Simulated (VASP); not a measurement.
# Zr8CO16 (a cell with a defect) in VASP: further runs

Runs on Zr8CO16 (a cell with a defect). Level: PBE. Tasks: single point.

All numbers are computed with VASP 6.6.1; they aren't measurements. Logs are shortened: lines on timing, memory, paths and dates and some standing lists are left out, and cuts for length are marked.

**1. The cell of the first run**

The cell holds a defect, 25 atoms: a = 7.242 Å, b = 7.242 Å, c = 7.357 Å, α = 119.48°, β = 119.48°, γ = 90.00°.

**2. Single point, PBE (with an interstitial atom, then relaxed in part)**

Contents of INCAR:

```
SYSTEM = Zr8CO16
PREC = Accurate ; ENCUT = 520
EDIFF = 1E-6 ; ISMEAR = 0
SIGMA = 0.02 ; LREAL = .False.
LASPH = .True. ; NELM = 120
ALGO = Normal ; ISIF = 2
LWAVE = .False. ; LCHARG = .False.
GGA = PE ; NBANDS = 116
GGA_COMPAT = .False.
```

Contents of KPOINTS:

```
Automatic mesh
0
Gamma
  2 2 2
  0 0 0
```

Contents of POSCAR:

```
Zr8CO16
1.0
    0.0000000000     -7.2420009765      0.0000000000
    7.2420009765      0.0000000000      0.0000000000
   -3.6210004882      3.6210004882      5.2824377990
Zr O C
8 16 1
Direct
    0.5297088558      0.5492823559      0.0340363315
    1.0079767914      0.4970110584     -0.0370977948
    0.4998210964      0.0022792079     -0.0181697575
    1.0105447898      0.0514367713      0.0292939155
    0.4975302336      0.5379468491      0.4689544724
    0.0438442132      0.5299653300      0.5311360017
    0.5482930716      0.0241647744      0.5526575767
    0.0014750272      0.0217408189      0.4700291428
    0.3769214716      0.6813036375      0.2626908672
    0.8587283545      0.6837562100      0.3719980827
    0.3967127490      0.1837231769      0.3518891749
    0.8515822037      0.1826524478      0.2536725205
    0.6876724052      0.3631803096      0.8765719096
    0.1655529575      0.3888006083      0.7677587351
    0.6690696580      0.8859518024      0.7688606777
    0.1777821011      0.8563221874      0.8845463307
    0.8067185996      0.5024066809      0.6338345944
    0.4087002548      0.6064472133      0.7311212016
    0.9108072998      0.1245193675      0.7408267594
    0.2973467662     -0.0502515560      0.6335056959
    0.1235212095      0.4116924198      0.2390971727
    0.4805013491      0.3225889492      0.1267507984
   -0.0101811437      0.8212478757      0.1332930205
    0.6252197449      0.9023166230      0.2384080437
    0.2811166715      0.1721597924      0.4396714147
```

Potentials or basis: VASP PAW PBE potentials, release 64 (Zr_sv, O, C).

Started as:

```
$ cat potpaw_PBE.64/Zr_sv/POTCAR potpaw_PBE.64/O/POTCAR potpaw_PBE.64/C/POTCAR > POTCAR
$ mpirun -np 1 vasp_std > vasp.out
```

OUTCAR:

```text
SYSTEM = Zr8CO16
   PREC = Accurate
   ENCUT = 520
   EDIFF = 1E-6
   ISMEAR = 0
   LREAL = .False.
   LASPH = .True.
   NELM = 120
   ISIF = 2
   GGA = PE

 ion  position               nearest neighbor table
   1  0.530  0.549  0.034-  13 2.06  24 2.11  10 2.14  22 2.15  14 2.19  18 2.21   9 2.28   5 3.36
                             8 3.48   3 3.48   2 3.54   6 3.57   7 3.60   2 3.74   7 3.77   3 3.78
   2  0.008  0.497  0.963-  23 2.09  14 2.12  17 2.15  13 2.16  21 2.18  19 2.23   9 2.26   6 3.43
                             7 3.44   4 3.49   5 3.53   8 3.54   1 3.54   1 3.74   4 3.80   8 3.82
   3  0.500  0.002  0.982-  20 2.05  22 2.06  24 2.14  12 2.15  16 2.16  15 2.29  18 2.38  11 2.86
                             6 3.41   7 3.42   1 3.48   4 3.54   8 3.57   5 3.60   4 3.73   5 3.78
   4  0.011  0.051  0.029-  15 2.07  16 2.09  21 2.16  23 2.18  19 2.21  12 2.30  25 2.30  11 2.37
                             7 3.36   8 3.39   2 3.49   6 3.50   3 3.54   5 3.59   3 3.73   2 3.80
   5  0.498  0.538  0.469-  17 2.05   9 2.10  15 2.14  22 2.15  18 2.16  21 2.24  11 2.25  25 2.94
                             7 3.25   1 3.36   2 3.53   6 3.54   4 3.59   3 3.60   6 3.76   3 3.78
   6  0.044  0.530  0.531-  10 2.04  12 2.14  16 2.18  18 2.20  17 2.23  21 2.26  14 2.26   3 3.41
                             2 3.43   8 3.48   4 3.50   5 3.54   1 3.57   5 3.76   1 3.79   8 3.80
   7  0.548  0.024  0.553-   9 2.11  15 2.12  13 2.14  19 2.18  11 2.19  25 2.21  20 2.31  24 2.39
                             5 3.25   4 3.36   3 3.42   2 3.44   1 3.60   8 3.62   8 3.70   1 3.77
   8  0.001  0.022  0.470-  20 2.10  23 2.12  19 2.19  14 2.23  24 2.25  10 2.26  12 2.28  25 2.45
                             4 3.39   1 3.48   6 3.48   2 3.54   3 3.57   7 3.62   7 3.70   3 3.79
   9  0.377  0.681  0.263-   5 2.10   7 2.11   2 2.26   1 2.28
  10  0.859  0.684  0.372-   6 2.04   1 2.14   8 2.26
  11  0.397  0.184  0.352-  25 1.31   7 2.19   5 2.25   4 2.37   3 2.86
  12  0.852  0.183  0.254-   6 2.14   3 2.15   8 2.28   4 2.30
  13  0.688  0.363  0.877-   1 2.06   7 2.14   2 2.16
  14  0.166  0.389  0.768-   2 2.12   1 2.19   8 2.23   6 2.26
  15  0.669  0.886  0.769-   4 2.07   7 2.12   5 2.14   3 2.29
  16  0.178  0.856  0.885-   4 2.09   3 2.16   6 2.18
  17  0.807  0.502  0.634-   5 2.05   2 2.15   6 2.23
  18  0.409  0.606  0.731-   5 2.16   6 2.20   1 2.21   3 2.38
  19  0.911  0.125  0.741-   7 2.18   8 2.19   4 2.21   2 2.23
  20  0.297  0.950  0.634-   3 2.05   8 2.10   7 2.31
  21  0.124  0.412  0.239-   4 2.16   2 2.18   5 2.24   6 2.26
  22  0.481  0.323  0.127-   3 2.06   5 2.15   1 2.15
  23  0.990  0.821  0.133-   2 2.09   8 2.12   4 2.18
  24  0.625  0.902  0.238-   1 2.11   3 2.14   8 2.25   7 2.39
  25  0.281  0.172  0.440-  11 1.31   7 2.21   4 2.30   8 2.45   5 2.94

  LATTYP: Found a body centered tetragonal cell.
 ALAT       =     7.2420009765
 C/A-ratio  =     1.4588337715

  Lattice vectors:

 A1 = (  -3.6210004883,  -3.6210004882,  -5.2824377990)
 A2 = (   3.6210004882,   3.6210004883,  -5.2824377990)
 A3 = (   3.6210004883,  -3.6210004883,   5.2824377990)

Analysis of symmetry for initial positions (statically):
=====================================================================
 Subroutine PRICEL returns:
 Original cell was already a primitive cell.

 Routine SETGRP: Setting up the symmetry group for a
 body centered tetragonal supercell.

 Subroutine GETGRP returns: Found  1 space group operations
 (whereof  1 operations were pure point group operations)
 out of a pool of 16 trial point group operations.

The static configuration has the point symmetry C_1 .

Analysis of symmetry for dynamics (positions and initial velocities):
=====================================================================
 Subroutine PRICEL returns:
 Original cell was already a primitive cell.

 Routine SETGRP: Setting up the symmetry group for a
 body centered tetragonal supercell.

 Subroutine GETGRP returns: Found  1 space group operations
 (whereof  1 operations were pure point group operations)
 out of a pool of 16 trial point group operations.

The dynamic configuration has the point symmetry C_1 .

 Subroutine INISYM returns: Found  1 space group operations
 (whereof  1 operations are pure point group operations),
 and found     1 'primitive' translations

----------------------------------------------------------------------------------------

                                     Primitive cell

  volume of cell :     277.0458

  direct lattice vectors                    reciprocal lattice vectors
     0.000000000 -7.242000976  0.000000000     0.000000000 -0.138083384  0.094653268
     7.242000976  0.000000000  0.000000000     0.138083384  0.000000000  0.094653268
    -3.621000488  3.621000488  5.282437799     0.000000000  0.000000000  0.189306536

  length of vectors
     7.242000976  7.242000976  7.357135188     0.167410460  0.167410460  0.189306536

[... 71 lines left out ...]
     0.083705230  0.083705230  0.094653268

  Shift w.r.t. Gamma in fractional coordinates (k-lattice)
     0.000000000  0.000000000  0.000000000

 Subroutine IBZKPT returns following result:
 ===========================================

 Found      8 irreducible k-points:

 Following reciprocal coordinates:
            Coordinates               Weight
  0.000000  0.000000  0.000000      1.000000
  0.500000  0.000000  0.000000      1.000000
  0.000000  0.500000  0.500000      1.000000
  0.500000  0.000000  0.500000      1.000000
  0.000000  0.500000  0.000000      1.000000
  0.500000  0.500000  0.000000      1.000000
  0.500000  0.500000  0.500000      1.000000
  0.000000  0.000000  0.500000      1.000000
   k-points           NKPTS =      8   k-points in BZ     NKDIM =      8   number of bands    NBANDS=    116
   number of dos      NEDOS =    301   number of ions     NIONS =     25
   total plane-waves  NPLWV = 163296
   dimension x,y,z NGX =    54 NGY =   54 NGZ =   56
   dimension x,y,z NGXF=   108 NGYF=  108 NGZF=  112
   ions per type =               8  16   1
   NGX,Y,Z   is equivalent  to a cutoff of  12.40, 12.40, 12.65 a.u.
   NGXF,Y,Z  is equivalent  to a cutoff of  24.79, 24.79, 25.31 a.u.
 SYSTEM =  Zr8CO16
   PREC   = accura    normal or accurate (medium, high low for compatibility)
   ISTART =      0    job   : 0-new  1-cont  2-samecut
   ICHARG =      2    charge: 1-file 2-atom 10-const
   ISPIN  =      1    spin polarized calculation?
   LNONCOLLINEAR =      F non collinear calculations
   LSORBIT =      F    spin-orbit coupling
   LASPH  =      T    aspherical Exc in radial PAW
   ENCUT  =  520.0 eV  38.22 Ry    6.18 a.u.  13.47 13.47 13.68*2*pi/ulx,y,z
   NELM   =    120;   NELMIN=  2; NELMDL= -5     # of ELM steps
   EDIFF  = 0.1E-05   stopping-criterion for ELM
   LREAL  =      F    real-space projection
   EDIFFG = 0.1E-04   stopping-criterion for IOM
   NSW    =      0    number of steps for IOM
   IBRION =     -1    ionic relax: 0-MD 1-quasi-New 2-CG
   NFREE  =      0    steps in history (QN), initial steepest desc. (CG)
   ISIF   =      2    stress and relaxation
   ISYM   =      2    0-nonsym 1-usesym 2-fastsym
   POTIM  = 0.5000    time-step for ionic-motion
   TEBEG  =    0.0;   TEEND  =   0.0 temperature during run
   PSTRESS=    0.0 pullay stress
   NELECT =     196.0000    total number of electrons
   NUPDOWN=      -1.0000    fix difference up-down
   EMIN   =  10.00;   EMAX   =-10.00  energy-range for DOS
   EFERMI =   0.00;   METHOD = LEGACY
   ISMEAR =     0;   SIGMA  =   0.02  broadening in eV -4-tet -1-fermi 0-gaus
   EFERMI_NEDOS =   21; number of points for ismear=-14 and -15
   IALGO  =     38    algorithm
   IMIX   =      4    mixing-type and parameters
     AMIX     =   0.40;   BMIX     =  1.00
     AMIX_MAG =   1.60;   BMIX_MAG =  1.00
  volume/ion in A,a.u.               =      11.08        74.78
  Fermi-wavevector in a.u.,A,eV,Ry     =   1.458735  2.756609 28.951935  2.127907
  Thomas-Fermi vector in A             =   2.575384
   LORBIT       =      0    0 simple, 1 ext, 2 COOP (PROOUT), +10 PAW based schemes
   GGA     = PE    functional components
   LHFCALC =     F    Hartree Fock is set to
   AEXX    =    0.0000 exact exchange contribution
   IVDW    =     0    specifies the selected vdW correction
   LEPSILON=     F    determine dielectric tensor
   LRPA    =     F    only Hartree local field effects (RPA)
 non-spin polarized calculation
 Gauss-broadening in eV      SIGMA  =   0.02
  energy-cutoff  :      520.00
  volume of cell :      277.05
 maximum number of plane-waves:      7479
 NGX is ok and might be reduce to    54
   NGX = 27   NGY = 27   NGZ = 27

 number of electron     196.0000006 magnetization

 Free energy of the ion-electron system (eV)
  ---------------------------------------------------
  ext. energy  EPLUGINS =         0.00000000
  ---------------------------------------------------
  free energy    TOTEN  =      -232.91135095 eV

  energy without entropy =     -232.91135095  energy(sigma->0) =     -232.91135095

 E-fermi :   8.0932     XC(G=0): -11.6932

 val. band max:        7.9297445157   @ k =   0.0000   0.0000   0.5000
 cond. band min:       9.1031631675   @ k =   0.0000   0.5000   0.5000
 fundamental gap:      1.1734186518
 Fermi energy:         8.0931968448

 k-point     1 :       0.0000    0.0000    0.0000
  band No.  band energies     occupation
      1     -41.2656      2.00000
      2     -41.2011      2.00000
      3     -41.1714      2.00000
      4     -41.0621      2.00000
      5     -41.0365      2.00000
      6     -41.0084      2.00000
[... 893 lines left out ...]
    109      11.6026      0.00000
    110      11.6903      0.00000
 [bands above 110 left out]

------------------------ aborting loop because EDIFF is reached ----------------------------------------

  FORCE on cell =-STRESS in cart. coord.  units (eV):
  Direction    XX          YY          ZZ          XY          YZ          ZX
  --------------------------------------------------------------------------------------
  -------------------------------------------------------------------------------------
  Total       13.1420240      4.2488249      9.3535944     -1.7449005     -3.2058096     -4.4407036
  in kB       76.0013470     24.5712849     54.0925639    -10.0908956    -18.5394460    -25.6809343
  external PRESSURE =      51.5550653 kB  Pullay stress =       0.0000000 kB

 VOLUME and BASIS-vectors are now :
 -----------------------------------------------------------------------------
  energy-cutoff  :      520.00
  volume of cell :      277.05
      direct lattice vectors                 reciprocal lattice vectors
     0.000000000 -7.242000976  0.000000000     0.000000000 -0.138083384  0.094653268
     7.242000976  0.000000000  0.000000000     0.138083384  0.000000000  0.094653268
    -3.621000488  3.621000488  5.282437799     0.000000000  0.000000000  0.189306536

 POSITION                                       TOTAL-FORCE (eV/Angst)
 -----------------------------------------------------------------------------------
      3.85466     -3.71291      0.17979         0.005871      0.010353     -0.013314
      0.11269      3.42890      5.08647         0.002158     -0.005048      0.014804
     -3.53870     -0.06450      5.18646        -0.012623     -0.004857      0.031330
      0.26643      0.02971      0.15474        -0.005100     -0.005262     -0.004422
      2.19773     -1.90503      2.47722        -0.018640      0.004498      0.000754
      1.91477      1.60572      2.80569        -0.014504     -0.010395     -0.003394
[... 17 lines left out ...]
      5.67130     -3.66457      1.25938        -0.003708      0.005749      0.011085
     -0.34527     -0.44380      2.32254        -0.088730      0.308115      0.115882
 -----------------------------------------------------------------------------------
    total drift:                               -0.000113      0.000417      0.000368

  FREE ENERGIE OF THE ION-ELECTRON SYSTEM (eV)
  ---------------------------------------------------
  free  energy   TOTEN  =      -232.9113509525 eV

  energy  without entropy=     -232.9113509525  energy(sigma->0) =     -232.91135095
```

It took 14 min on 1 thread of Oxide Virtual Turin-like, shared host; peak memory 0.46 GiB.

Results:

```yaml
Free_energy: -232.9114 eV
Pressure: 5.2 GPa
Largest_force: 0.341 eV/Å
Band_gap_on_the_k_mesh: 1.17 eV
```

Forces on the atoms (eV/Å):
```
Zr   0.006  0.010 -0.013
Zr   0.002 -0.005  0.015
Zr  -0.013 -0.005  0.031
Zr  -0.005 -0.005 -0.004
Zr  -0.019  0.004  0.001
Zr  -0.015 -0.010 -0.003
Zr   0.003 -0.028 -0.021
Zr   0.015  0.015  0.006
O    0.008  0.006 -0.013
O    0.016  0.008 -0.004
O    0.108 -0.277 -0.099
O    0.002  0.000 -0.002
O   -0.010 -0.003 -0.003
O   -0.005 -0.008  0.001
O   -0.010  0.012  0.004
O   -0.007 -0.002  0.001
O   -0.009 -0.012  0.007
O   -0.001 -0.005  0.005
O   -0.004 -0.001  0.002
O    0.018 -0.014 -0.029
O    0.006  0.003  0.008
O    0.008  0.000 -0.005
O   -0.003  0.002 -0.010
O   -0.004  0.006  0.011
C   -0.089  0.308  0.116
```

Stress tensor (GPa, compression positive):
```
 7.60 -1.01 -2.57
-1.01  2.46 -1.85
-2.57 -1.85  5.41
```

Levels at points of the mesh, in eV from the valence-band top:
```tsv
k point	band 96	band 97	band 98	band 99	band 100	band 101
(0.00, 0.00, 0.00)	-1.64	-1.47	-0.18	1.21	2.45	2.78
(0.50, 0.00, 0.00)	-1.74	-1.64	-0.04	1.22	2.52	2.74
(0.00, 0.50, 0.50)	-1.78	-1.62	-0.01	1.17	2.50	2.68
(0.50, 0.00, 0.50)	-1.73	-1.63	-0.05	1.23	2.55	2.71
(0.00, 0.50, 0.00)	-1.73	-1.67	-0.06	1.24	2.60	2.69
(0.50, 0.50, 0.00)	-1.58	-1.54	-0.04	1.21	2.34	2.72
(0.50, 0.50, 0.50)	-1.70	-1.66	-0.10	1.21	2.53	2.62
(0.00, 0.00, 0.50)	-1.76	-1.64	0.00	1.23	2.50	2.63
```

Caveat: the k points lie up to 0.53 Å⁻¹ apart; the cell differs from its parent crystal (with an interstitial atom, then relaxed in part).

**3. Single point, PBE**

Contents of INCAR:

```
SYSTEM = Zr8CO16
  PREC = Accurate
  ENCUT = 520
  EDIFF = 1E-6
  ISMEAR = 0
  SIGMA = 0.02
  LREAL = .False.
  LASPH = .True.
  NELM = 120
  ALGO = Normal
  ISIF = 2
  LWAVE = .False.
  LCHARG = .False.
  GGA = PE
  NBANDS = 116
  GGA_COMPAT = .False.
```

Contents of KPOINTS:

```
regular mesh
0
Gamma
  2 2 2
  0 0 0
```

Contents of POSCAR:

```
Zr8CO16
1.0
    0.0000000000     -7.2420009765      0.0000000000
    7.2420009765      0.0000000000      0.0000000000
   -3.6210004882      3.6210004882      5.2824377990
Zr O C
8 16 1
Direct
    0.5204480052      0.5263295288      0.0284741640
    0.9987160577      0.4740582991     -0.0426598492
    0.4905602728     -0.0206735716     -0.0237318459
    1.0012840442      0.0284839820      0.0237318459
    0.4882694376      0.5149939576      0.4633922998
    0.0345834993      0.5070125988      0.5255740069
    0.5390322537      0.0012119727      0.5470955097
   -0.0077858028     -0.0012120672      0.4644669930
    0.3676607602      0.6583508618      0.2571288204
    0.8494675292      0.6608033735      0.3664359286
    0.3874519429      0.1607703938      0.3463270311
    0.8423213511      0.1596996536      0.2481104463
    0.6784116523      0.3402274947      0.8710097828
    0.1562921871      0.3658478064      0.7621965754
    0.6598088513      0.8629989647      0.7632985287
    0.1685213324      0.8333694891      0.8789843206
    0.7974577430      0.4794537815      0.6282724239
    0.3994394631      0.5834943955      0.7255591350
    0.9015465241      0.1015665160      0.7352646918
    0.2880859977     -0.0732043430      0.6279435984
    0.1142604041      0.3887396546      0.2335351682
    0.4712405468      0.2996361788      0.1211887436
   -0.0194418683      0.7982951106      0.1277309882
    0.6159589240      0.8793637490      0.2328459031
    0.2718558616      0.1492070243      0.4341094183
```

Potentials or basis: VASP PAW PBE potentials, release 64 (Zr_sv, O, C).

Started as:

```
$ cat potpaw_PBE.64/Zr_sv/POTCAR potpaw_PBE.64/O/POTCAR potpaw_PBE.64/C/POTCAR > POTCAR
$ mpirun -np 1 vasp_std > vasp.out
```

Run time: 13 min. Hardware: 1 thread of Oxide Virtual Turin-like, shared host; peak memory 0.46 GiB.

It converged, with:

* Free energy: -232.9113 eV
* Pressure: 5.2 GPa
* Largest force: 0.341 eV/Å
* Band gap on the k mesh: 1.17 eV

Forces on the atoms (eV/Å):
```
Zr   0.006  0.010 -0.013
Zr   0.002 -0.005  0.015
Zr  -0.013 -0.005  0.031
Zr  -0.005 -0.005 -0.004
Zr  -0.019  0.005  0.001
Zr  -0.014 -0.010 -0.003
Zr   0.003 -0.028 -0.021
Zr   0.015  0.015  0.006
O    0.008  0.006 -0.013
O    0.016  0.008 -0.004
O    0.108 -0.277 -0.099
O    0.001  0.000 -0.002
O   -0.010 -0.003 -0.003
O   -0.005 -0.007  0.001
O   -0.010  0.012  0.004
O   -0.007 -0.002  0.001
O   -0.009 -0.012  0.007
O   -0.001 -0.005  0.005
O   -0.004 -0.001  0.002
O    0.018 -0.014 -0.029
O    0.006  0.003  0.008
O    0.008  0.000 -0.004
O   -0.003  0.002 -0.011
O   -0.004  0.006  0.011
C   -0.089  0.308  0.116
```

Stress tensor (GPa, compression positive):
```
 7.60 -1.01 -2.57
-1.01  2.46 -1.85
-2.57 -1.85  5.41
```

Levels at points of the mesh, in eV from the valence-band top:
```csv
k point,band 96,band 97,band 98,band 99,band 100,band 101
"(0.00, 0.00, 0.00)",-1.64,-1.47,-0.18,1.21,2.45,2.78
"(0.50, 0.00, 0.00)",-1.74,-1.64,-0.04,1.22,2.52,2.74
"(0.00, 0.50, 0.50)",-1.78,-1.62,-0.01,1.17,2.50,2.68
"(0.50, 0.00, 0.50)",-1.73,-1.63,-0.05,1.23,2.55,2.71
"(0.00, 0.50, 0.00)",-1.73,-1.67,-0.06,1.24,2.60,2.69
"(0.50, 0.50, 0.00)",-1.58,-1.54,-0.04,1.21,2.34,2.72
"(0.50, 0.50, 0.50)",-1.70,-1.66,-0.10,1.21,2.53,2.62
"(0.00, 0.00, 0.50)",-1.76,-1.64,0.00,1.23,2.50,2.63
```

Caveat: the k points lie up to 0.53 Å⁻¹ apart.

[end of part 1 of 2]
